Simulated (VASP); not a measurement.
# BaAlSi in VASP: a series of runs, part 2 of 2

VASP 6.6.1. Earlier steps stand in the parts before.

### Step 3. Single point, PBEsol

This run uses another cell than the first one, of 26.99 Å³/atom, 0.964 times its volume.

File INCAR:

```
SYSTEM = BaAlSi
ALGO = Normal
EDIFF = 1E-6
ENCUT = 520
GGA = PS
ISIF = 2
ISMEAR = -1
LASPH = .True.
LCHARG = .False.
LREAL = .False.
LWAVE = .False.
NBANDS = 16
NELM = 80
PREC = Accurate
SIGMA = 0.2
```

File KPOINTS:

```
k-points
0
Gamma
  4 4 3
  0 0 0
```

File POSCAR:

```
BaAlSi
1.0
    4.2382314936     -0.0147795061      0.0000000000
   -2.1319151746      3.7225036538      0.0000000000
    0.0000000000      0.0000000000      5.1417136979
Ba Al Si
1 1 1
Direct
   -0.0011351750     -0.0011586838      0.0000000000
    0.6661429304      0.3328433019      0.5000000000
    0.3349922446      0.6683153818      0.5000000000
```

Potentials or basis: VASP PAW PBE potentials, release 64 (Ba_sv, Al, Si).

Command:

```
cat potpaw_PBE.64/Ba_sv/POTCAR potpaw_PBE.64/Al/POTCAR potpaw_PBE.64/Si/POTCAR > POTCAR
mpirun -np 1 vasp_std > vasp.out
```

OUTCAR:

```text
SYSTEM = BaAlSi
   EDIFF = 1E-6
   ENCUT = 520
   GGA = PS
   ISIF = 2
   ISMEAR = -1
   LASPH = .True.
   LREAL = .False.
   NELM = 80
   PREC = Accurate

 ion  position               nearest neighbor table
   1  0.999  0.999  0.000-   3 3.54   3 3.54   2 3.55   2 3.55   3 3.56   3 3.56   2 3.56   2 3.56
                             2 3.57   2 3.57   3 3.58   3 3.58
   2  0.666  0.333  0.500-   3 2.46   3 2.46   3 2.47   1 3.55   1 3.55   1 3.56   1 3.56   1 3.57
                             1 3.57
   3  0.335  0.668  0.500-   2 2.46   2 2.46   2 2.47   1 3.54   1 3.54   1 3.56   1 3.56   1 3.58
                             1 3.58

  LATTYP: Found a simple monoclinic cell.
 ALAT       =     4.2382572630
 B/A-ratio  =     1.2131669644
 C/A-ratio  =     1.0061317415
 COS(beta)  =    -0.4909131591

  Lattice vectors:

 A1 = (   4.2382314936,  -0.0147795061,   0.0000000000)
 A2 = (   0.0000000000,   0.0000000000,   5.1417136979)
 A3 = (  -2.1063163190,  -3.7077241477,   0.0000000000)

Analysis of symmetry for initial positions (statically):
=====================================================================
 Subroutine PRICEL returns:
 Original cell was already a primitive cell.

 Routine SETGRP: Setting up the symmetry group for a
 simple monoclinic supercell.

 Subroutine GETGRP returns: Found  2 space group operations
 (whereof  2 operations were pure point group operations)
 out of a pool of  4 trial point group operations.

The static configuration has the point symmetry C_1h.

Analysis of symmetry for dynamics (positions and initial velocities):
=====================================================================
 Subroutine PRICEL returns:
 Original cell was already a primitive cell.

 Routine SETGRP: Setting up the symmetry group for a
 simple monoclinic supercell.

 Subroutine GETGRP returns: Found  2 space group operations
 (whereof  2 operations were pure point group operations)
 out of a pool of  4 trial point group operations.

The dynamic configuration has the point symmetry C_1h.

 Subroutine INISYM returns: Found  2 space group operations
 (whereof  2 operations are pure point group operations),
 and found     1 'primitive' translations

----------------------------------------------------------------------------------------

                                     Primitive cell

  volume of cell :      80.9579

  direct lattice vectors                    reciprocal lattice vectors
     4.238231494 -0.014779506  0.000000000     0.236419635  0.135399896  0.000000000
    -2.131915175  3.722503654  0.000000000     0.000938660  0.269173985  0.000000000
     0.000000000  0.000000000  5.141713698     0.000000000  0.000000000  0.194487686

  length of vectors
     4.238257263  4.289766400  5.141713698     0.272447015  0.269175622  0.194487686

  position of ions in fractional coordinates (direct lattice)
     0.998864825  0.998841316  0.000000000
     0.666142930  0.332843302  0.500000000
     0.334992245  0.668315382  0.500000000

  ion indices of the primitive-cell ions
   primitive index   ion index
                 1           1
                 2           2
                 3           3

----------------------------------------------------------------------------------------

 KPOINTS: k-points

Automatic generation of k-mesh.
 Grid dimensions read from file:
 generate k-points for:    4    4    3

 Generating k-lattice:

  Cartesian coordinates                     Fractional coordinates (reciprocal lattice)
     0.059104909  0.033849974  0.000000000     0.250000000  0.000000000  0.000000000
     0.000234665  0.067293496  0.000000000     0.000000000  0.250000000  0.000000000
     0.000000000  0.000000000  0.064829229     0.000000000  0.000000000  0.333333333

  Length of vectors
     0.068111754  0.067293905  0.064829229

  Shift w.r.t. Gamma in fractional coordinates (k-lattice)
     0.000000000  0.000000000  0.000000000

 Subroutine IBZKPT returns following result:
 ===========================================

 Found     20 irreducible k-points:

 Following reciprocal coordinates:
            Coordinates               Weight
  0.000000  0.000000  0.000000      1.000000
  0.250000  0.000000  0.000000      2.000000
  0.500000  0.000000  0.000000      1.000000
  0.000000  0.250000  0.000000      2.000000
  0.250000  0.250000  0.000000      2.000000
  0.500000  0.250000  0.000000      2.000000
[... 12 lines left out ...]
  0.250000  0.500000  0.333333      4.000000
  0.500000  0.500000  0.333333      2.000000
   k-points           NKPTS =     20   k-points in BZ     NKDIM =     20   number of bands    NBANDS=     16
   number of dos      NEDOS =    301   number of ions     NIONS =      3
   total plane-waves  NPLWV =  40960
   dimension x,y,z NGX =    32 NGY =   32 NGZ =   40
   dimension x,y,z NGXF=    64 NGYF=   64 NGZF=   80
   ions per type =               1   1   1
   NGX,Y,Z   is equivalent  to a cutoff of  12.55, 12.40, 12.93 a.u.
   NGXF,Y,Z  is equivalent  to a cutoff of  25.10, 24.80, 25.87 a.u.
 SYSTEM =  BaAlSi
   PREC   = accura    normal or accurate (medium, high low for compatibility)
   ISTART =      0    job   : 0-new  1-cont  2-samecut
   ICHARG =      2    charge: 1-file 2-atom 10-const
   ISPIN  =      1    spin polarized calculation?
   LNONCOLLINEAR =      F non collinear calculations
   LSORBIT =      F    spin-orbit coupling
   LASPH  =      T    aspherical Exc in radial PAW
   ENCUT  =  520.0 eV  38.22 Ry    6.18 a.u.   7.88  7.98  9.56*2*pi/ulx,y,z
   NELM   =     80;   NELMIN=  2; NELMDL= -5     # of ELM steps
   EDIFF  = 0.1E-05   stopping-criterion for ELM
   LREAL  =      F    real-space projection
   EDIFFG = 0.1E-04   stopping-criterion for IOM
   NSW    =      0    number of steps for IOM
   IBRION =     -1    ionic relax: 0-MD 1-quasi-New 2-CG
   NFREE  =      0    steps in history (QN), initial steepest desc. (CG)
   ISIF   =      2    stress and relaxation
   ISYM   =      2    0-nonsym 1-usesym 2-fastsym
   POTIM  = 0.5000    time-step for ionic-motion
   TEBEG  =    0.0;   TEEND  =   0.0 temperature during run
   PSTRESS=    0.0 pullay stress
   NELECT =      17.0000    total number of electrons
   NUPDOWN=      -1.0000    fix difference up-down
   EMIN   =  10.00;   EMAX   =-10.00  energy-range for DOS
   EFERMI =   0.00;   METHOD = LEGACY
   ISMEAR =    -1;   SIGMA  =   0.20  broadening in eV -4-tet -1-fermi 0-gaus
   EFERMI_NEDOS =   21; number of points for ismear=-14 and -15
   IALGO  =     38    algorithm
   IMIX   =      4    mixing-type and parameters
     AMIX     =   0.40;   BMIX     =  1.00
     AMIX_MAG =   1.60;   BMIX_MAG =  1.00
  volume/ion in A,a.u.               =      26.99       182.11
  Fermi-wavevector in a.u.,A,eV,Ry     =   0.973056  1.838810 12.882521  0.946839
  Thomas-Fermi vector in A             =   2.103405
   LORBIT       =      0    0 simple, 1 ext, 2 COOP (PROOUT), +10 PAW based schemes
   GGA     = PS    functional components
   LHFCALC =     F    Hartree Fock is set to
   AEXX    =    0.0000 exact exchange contribution
   IVDW    =     0    specifies the selected vdW correction
   LEPSILON=     F    determine dielectric tensor
   LRPA    =     F    only Hartree local field effects (RPA)
 non-spin polarized calculation
  energy-cutoff  :      520.00
  volume of cell :       80.96
 maximum number of plane-waves:      2192
   NGX = 15   NGY = 15   NGZ = 19

 number of electron      16.9999999 magnetization

 Free energy of the ion-electron system (eV)
  ---------------------------------------------------
  ext. energy  EPLUGINS =         0.00000000
  ---------------------------------------------------
  free energy    TOTEN  =       -13.22673207 eV

  energy without entropy =      -13.02411939  energy(sigma->0) =      -13.12542573

 E-fermi :   4.2760     XC(G=0):  -9.2875

 val. band max:        4.1202814509   @ k =   0.2500   0.5000   0.3333
 cond. band min:       4.3182087936   @ k =   0.2500   0.0000   0.0000
 fundamental gap:      0.1979273427
 Fermi energy:         4.2760407658

 k-point     1 :       0.0000    0.0000    0.0000
  band No.  band energies     occupation
      1     -23.3829      2.00000
      2      -8.7401      2.00000
      3      -8.3683      2.00000
      4      -8.3579      2.00000
      5      -4.9808      2.00000
      6       2.9431      1.99745
[... 357 lines left out ...]
      3      -8.7049      2.00000
      4      -8.4983      2.00000
      5      -3.3659      2.00000
      6      -0.9576      2.00000
[... 8 lines left out ...]
     15      10.4064      0.00000
     16      11.3122      0.00000

------------------------ aborting loop because EDIFF is reached ----------------------------------------

  FORCE on cell =-STRESS in cart. coord.  units (eV):
  Direction    XX          YY          ZZ          XY          YZ          ZX
  --------------------------------------------------------------------------------------
  -------------------------------------------------------------------------------------
  Total        0.7764000      0.2431092     -0.4964378      0.1489763      0.0000000      0.0000000
  in kB       15.3651433      4.8111906     -9.8246237      2.9482765      0.0000000      0.0000000
  external PRESSURE =       3.4505701 kB  Pullay stress =       0.0000000 kB

 VOLUME and BASIS-vectors are now :
 -----------------------------------------------------------------------------
  energy-cutoff  :      520.00
  volume of cell :       80.96
      direct lattice vectors                 reciprocal lattice vectors
     4.238231494 -0.014779506  0.000000000     0.236419635  0.135399896  0.000000000
    -2.131915175  3.722503654  0.000000000     0.000938660  0.269173985  0.000000000
     0.000000000  0.000000000  5.141713698     0.000000000  0.000000000  0.194487686

 POSITION                                       TOTAL-FORCE (eV/Angst)
 -----------------------------------------------------------------------------------
      2.10398      3.70343      0.00000         0.000233      0.000612      0.000000
      2.11367      1.22917      2.57086         0.000213      0.000234      0.000000
     -0.00502      2.48286      2.57086        -0.000446     -0.000845      0.000000
 -----------------------------------------------------------------------------------
    total drift:                               -0.000033     -0.000041     -0.000000

  FREE ENERGIE OF THE ION-ELECTRON SYSTEM (eV)
  ---------------------------------------------------
  free  energy   TOTEN  =       -13.2267320691 eV

  energy  without entropy=      -13.0241193851  energy(sigma->0) =      -13.12542573
```

Wall time 14 s (1 thread of AMD EPYC 9R45 (Zen 5), shared host); peak memory 0.17 GiB.

Results:

| Quantity | Value |
| --- | --- |
| Free energy | -13.2267 eV |
| Pressure | 0.3 GPa |

Stress tensor (GPa, compression positive):
```
 1.54  0.29  0.00
 0.29  0.48  0.00
 0.00  0.00 -0.98
```

Caveat: the k points lie up to 0.43 Å⁻¹ apart; the PAW data sets were made with another functional, which shifts forces and pressure a little; spin-orbit coupling is left out, which moves the levels of the heavy elements.
